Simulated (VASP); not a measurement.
# HgTe (Coloradoite) (F-43m) in VASP: single point with PBE

Aim: the single point of HgTe (Coloradoite) with PBE.

Program: VASP 6.6.1. These are calculated values, not measurements. Logs are shortened: lines on timing, memory, paths and dates and some standing lists are left out, and cuts for length are marked.

### Step 1. The cell of the first run

It takes space group F-43m (No. 216, cubic). Conventional cell: a = 6.429 Å, b = 6.429 Å, c = 6.429 Å, α = 90.00°, β = 90.00°, γ = 90.00°. Hg (site symmetry -43m) has 4 Te at 2.78 Å within 3.7 Å. Te (site symmetry -43m) has 4 Hg at 2.78 Å within 3.7 Å.

### Step 2. Single point, PBE, non-collinear spin, zero start, spin-orbit coupling

The input, INCAR:

```
SYSTEM = HgTe
PREC = Accurate
ENCUT = 520
EDIFF = 1E-6
ISMEAR = -1
SIGMA = 0.03
LREAL = .FALSE.
LASPH = .TRUE.
NELM = 150
ALGO = Normal
ISIF = 2
LWAVE = .FALSE.
LCHARG = .TRUE.
LNONCOLLINEAR = .TRUE.
MAGMOM = 0 0 0 0 0 0
LORBIT = 11
LSORBIT = .TRUE.
GGA_COMPAT = .FALSE.
LORBMOM = .TRUE.
GGA = PE
LVHAR = .TRUE.
NBANDS = 30
```

The input, KPOINTS:

```
Automatic mesh
0
G
  10 10 10
  0 0 0
```

The input, POSCAR:

```
HgTe
1.0
    0.0000000000      3.2145000000      3.2145000000
    3.2145000000      0.0000000000      3.2145000000
    3.2145000000      3.2145000000      0.0000000000
Hg Te
1 1
Direct
    0.0000000000      0.0000000000      0.0000000000
    0.2500000000      0.2500000000      0.2500000000
```

Potentials or basis: VASP PAW PBE potentials, release 64 (Hg, Te).

On the command line:

```console
$ cat potpaw_PBE.64/Hg/POTCAR potpaw_PBE.64/Te/POTCAR > POTCAR
$ mpirun -np 1 vasp_ncl > vasp.out
```

OUTCAR:

```text
SYSTEM = HgTe
   PREC = Accurate
   ENCUT = 520
   EDIFF = 1E-6
   ISMEAR = -1
   LREAL = .FALSE.
   LASPH = .TRUE.
   NELM = 150
   ISIF = 2
   LNONCOLLINEAR = .TRUE.
   LORBIT = 11
   LSORBIT = .TRUE.
   GGA = PE

 ion  position               nearest neighbor table
   1  0.000  0.000  0.000-   2 2.78   2 2.78   2 2.78   2 2.78
   2  0.250  0.250  0.250-   1 2.78   1 2.78   1 2.78   1 2.78

  LATTYP: Found a face centered cubic cell.
 ALAT       =     6.4290000000

  Lattice vectors:

 A1 = (   0.0000000000,   3.2145000000,   3.2145000000)
 A2 = (   3.2145000000,   0.0000000000,   3.2145000000)
 A3 = (   3.2145000000,   3.2145000000,   0.0000000000)

Analysis of symmetry for initial positions (statically):
=====================================================================
 Subroutine PRICEL returns:
 Original cell was already a primitive cell.

 Routine SETGRP: Setting up the symmetry group for a
 face centered cubic supercell.

 Subroutine GETGRP returns: Found 24 space group operations
 (whereof 24 operations were pure point group operations)
 out of a pool of 48 trial point group operations.

The static configuration has the point symmetry T_d .

Analysis of symmetry for dynamics (positions and initial velocities):
=====================================================================
 Subroutine PRICEL returns:
 Original cell was already a primitive cell.

 Routine SETGRP: Setting up the symmetry group for a
 face centered cubic supercell.

 Subroutine GETGRP returns: Found 24 space group operations
 (whereof 24 operations were pure point group operations)
 out of a pool of 48 trial point group operations.

The dynamic configuration has the point symmetry T_d .

Analysis of structural, dynamic, and magnetic symmetry:
=====================================================================
 Subroutine PRICEL returns:
 Original cell was already a primitive cell.

 Routine SETGRP: Setting up the symmetry group for a
 face centered cubic supercell.

 Subroutine GETGRP returns: Found 24 space group operations
 (whereof 24 operations were pure point group operations)
 out of a pool of 48 trial point group operations.

The overall configuration has the point symmetry T_d .

 Subroutine INISYM returns: Found 24 space group operations
 (whereof 24 operations are pure point group operations),
 and found     1 'primitive' translations

----------------------------------------------------------------------------------------

                                     Primitive cell

  volume of cell :      66.4309

  direct lattice vectors                    reciprocal lattice vectors
     0.000000000  3.214500000  3.214500000    -0.155545186  0.155545186  0.155545186
     3.214500000  0.000000000  3.214500000     0.155545186 -0.155545186  0.155545186
     3.214500000  3.214500000  0.000000000     0.155545186  0.155545186 -0.155545186

  length of vectors
     4.545989496  4.545989496  4.545989496     0.269412165  0.269412165  0.269412165

  position of ions in fractional coordinates (direct lattice)
     0.000000000  0.000000000  0.000000000
     0.250000000  0.250000000  0.250000000

  ion indices of the primitive-cell ions
   primitive index   ion index
                 1           1
                 2           2

----------------------------------------------------------------------------------------

 KPOINTS: Automatic mesh

Automatic generation of k-mesh.
 Grid dimensions read from file:
 generate k-points for:   10   10   10

 Generating k-lattice:

  Cartesian coordinates                     Fractional coordinates (reciprocal lattice)
    -0.015554519  0.015554519  0.015554519     0.100000000  0.000000000  0.000000000
     0.015554519 -0.015554519  0.015554519     0.000000000  0.100000000  0.000000000
     0.015554519  0.015554519 -0.015554519     0.000000000  0.000000000  0.100000000

[... 98 lines left out ...]

 number of electron      18.0000000 magnetization       0.0000000     -0.0000000     -0.0000000

 Free energy of the ion-electron system (eV)
  ---------------------------------------------------
  ext. energy  EPLUGINS =         0.00000000
  ---------------------------------------------------
  free energy    TOTEN  =        -3.96044918 eV

  energy without entropy =       -3.96032362  energy(sigma->0) =       -3.96038640

 E-fermi :   3.5309     XC(G=0):  -8.8185

 val. band max:        3.5212139877   @ k =   0.0000   0.0000   0.0000
 cond. band min:       3.8828544367   @ k =  -0.1000   0.0000   0.0000
 fundamental gap:      0.3616404490
 Fermi energy:         3.5309183403

 k-point     1 :       0.0000    0.0000    0.0000
  band No.  band energies     occupation
      1      -8.8375      1.00000
      2      -8.8375      1.00000
      3      -5.0040      1.00000
      4      -5.0040      1.00000
      5      -5.0040      1.00000
      6      -5.0040      1.00000
[... 781 lines left out ...]
     29      11.5237      0.00000
     30      11.6401      0.00000

 [... further k-points ...]

------------------------ aborting loop because EDIFF is reached ----------------------------------------

  FORCE on cell =-STRESS in cart. coord.  units (eV):
  Direction    XX          YY          ZZ          XY          YZ          ZX
  --------------------------------------------------------------------------------------
  -------------------------------------------------------------------------------------
  Total        1.7940049      1.7940049      1.7940049      0.0000000      0.0000000      0.0000000
  in kB       43.2677121     43.2677121     43.2677121      0.0000000      0.0000000      0.0000000
  external PRESSURE =      43.2677121 kB  Pullay stress =       0.0000000 kB

 VOLUME and BASIS-vectors are now :
 -----------------------------------------------------------------------------
  energy-cutoff  :      520.00
  volume of cell :       66.43
      direct lattice vectors                 reciprocal lattice vectors
     0.000000000  3.214500000  3.214500000    -0.155545186  0.155545186  0.155545186
     3.214500000  0.000000000  3.214500000     0.155545186 -0.155545186  0.155545186
     3.214500000  3.214500000  0.000000000     0.155545186  0.155545186 -0.155545186

 POSITION                                       TOTAL-FORCE (eV/Angst)
 -----------------------------------------------------------------------------------
      0.00000      0.00000      0.00000         0.000000     -0.000000     -0.000000
      1.60725      1.60725      1.60725        -0.000000      0.000000      0.000000
 -----------------------------------------------------------------------------------
    total drift:                                0.000000      0.000000      0.000000

  FREE ENERGIE OF THE ION-ELECTRON SYSTEM (eV)
  ---------------------------------------------------
  free  energy   TOTEN  =        -3.9604491774 eV

  energy  without entropy=       -3.9603236197  energy(sigma->0) =       -3.96038640

 orbital moment (x)

 # of ion     p       d       tot
 ----------------------------------------
  1        -0.000  -0.000  -0.000
  2         0.000   0.000   0.000
 ----------------------------------------
           -0.000  -0.000  -0.000

 orbital moment (y)

 # of ion     p       d       tot
 ----------------------------------------
  1         0.000   0.000   0.000
  2        -0.000   0.000  -0.000
 ----------------------------------------
           -0.000   0.000   0.000

 orbital moment (z)

 # of ion     p       d       tot
 ----------------------------------------
  1         0.000   0.000   0.000
  2         0.000   0.000   0.000
 ----------------------------------------
            0.000   0.000   0.000

 Spin-Orbit-Coupling matrix elements

 Ion:    1  E_soc:     -0.6040981
 l=   1
     0.0000000    -0.0334435    -0.0334435
    -0.0334435     0.0000000    -0.0334435
    -0.0334435    -0.0334435     0.0000000
 l=   2
     0.0000000    -0.0133892     0.0000000    -0.0133892    -0.0538504
    -0.0133892     0.0000000    -0.0403878    -0.0133892    -0.0134626
     0.0000000    -0.0403878     0.0000000    -0.0403878     0.0000000
    -0.0133892    -0.0133892    -0.0403878     0.0000000    -0.0134626
    -0.0538504    -0.0134626     0.0000000    -0.0134626     0.0000000
 l=   3
     0.0000000     0.0000000     0.0000000     0.0000000     0.0000000     0.0000000     0.0000000
     0.0000000     0.0000000     0.0000000     0.0000000     0.0000000     0.0000000     0.0000000
     0.0000000     0.0000000     0.0000000     0.0000000     0.0000000     0.0000000     0.0000000
     0.0000000     0.0000000     0.0000000     0.0000000     0.0000000     0.0000000     0.0000000
     0.0000000     0.0000000     0.0000000     0.0000000     0.0000000     0.0000000     0.0000000
     0.0000000     0.0000000     0.0000000     0.0000000     0.0000000     0.0000000     0.0000000
     0.0000000     0.0000000     0.0000000     0.0000000     0.0000000     0.0000000     0.0000000

 Ion:    2  E_soc:     -0.2160286
 l=   1
     0.0000000    -0.0358525    -0.0358525
    -0.0358525     0.0000000    -0.0358525
    -0.0358525    -0.0358525     0.0000000
 l=   2
     0.0000000    -0.0000573     0.0000000    -0.0000573    -0.0000949
    -0.0000573     0.0000000    -0.0000712    -0.0000573    -0.0000237
     0.0000000    -0.0000712     0.0000000    -0.0000712     0.0000000
    -0.0000573    -0.0000573    -0.0000712     0.0000000    -0.0000237
    -0.0000949    -0.0000237     0.0000000    -0.0000237     0.0000000
 l=   3
     0.0000000     0.0000000     0.0000000     0.0000000     0.0000000     0.0000000     0.0000000
     0.0000000     0.0000000     0.0000000     0.0000000     0.0000000     0.0000000     0.0000000
     0.0000000     0.0000000     0.0000000     0.0000000     0.0000000     0.0000000     0.0000000
     0.0000000     0.0000000     0.0000000     0.0000000     0.0000000     0.0000000     0.0000000
     0.0000000     0.0000000     0.0000000     0.0000000     0.0000000     0.0000000     0.0000000
     0.0000000     0.0000000     0.0000000     0.0000000     0.0000000     0.0000000     0.0000000
     0.0000000     0.0000000     0.0000000     0.0000000     0.0000000     0.0000000     0.0000000

 total charge

# of ion       s       p       d       tot
------------------------------------------
    1        0.754   0.446   9.356  10.557
    2        1.369   1.982   0.036   3.387
--------------------------------------------------
tot          2.123   2.428   9.392  13.944

 magnetization (x)

# of ion       s       p       d       tot
------------------------------------------
    1        0.000   0.000   0.000   0.000
    2       -0.000  -0.000  -0.000  -0.000
--------------------------------------------------
tot          0.000  -0.000  -0.000  -0.000

 magnetization (y)

# of ion       s       p       d       tot
------------------------------------------
    1       -0.000   0.000   0.000  -0.000
    2        0.000   0.000   0.000   0.000
--------------------------------------------------
tot         -0.000   0.000   0.000  -0.000

 magnetization (z)

# of ion       s       p       d       tot
------------------------------------------
    1        0.000   0.000   0.000   0.000
    2       -0.000   0.000   0.000   0.000
--------------------------------------------------
tot         -0.000   0.000   0.000   0.000
```

Wall time 2.2 min (1 thread of Intel Xeon 6975P-C (Granite Rapids), shared host); peak memory 0.51 GiB.

Results:

| Property | Result |
| --- | --- |
| Free energy | -3.9604 eV |
| Pressure | 4.3 GPa |
| Net moment | 0.00 μB per cell |
| Valence electrons inside the program's atomic spheres | Hg 10.56; Te 3.39 |

Moments on the atoms (μB; x, y, z):
```
Hg  0.00 0.00 0.00
Te  0.00 0.00 0.00
```
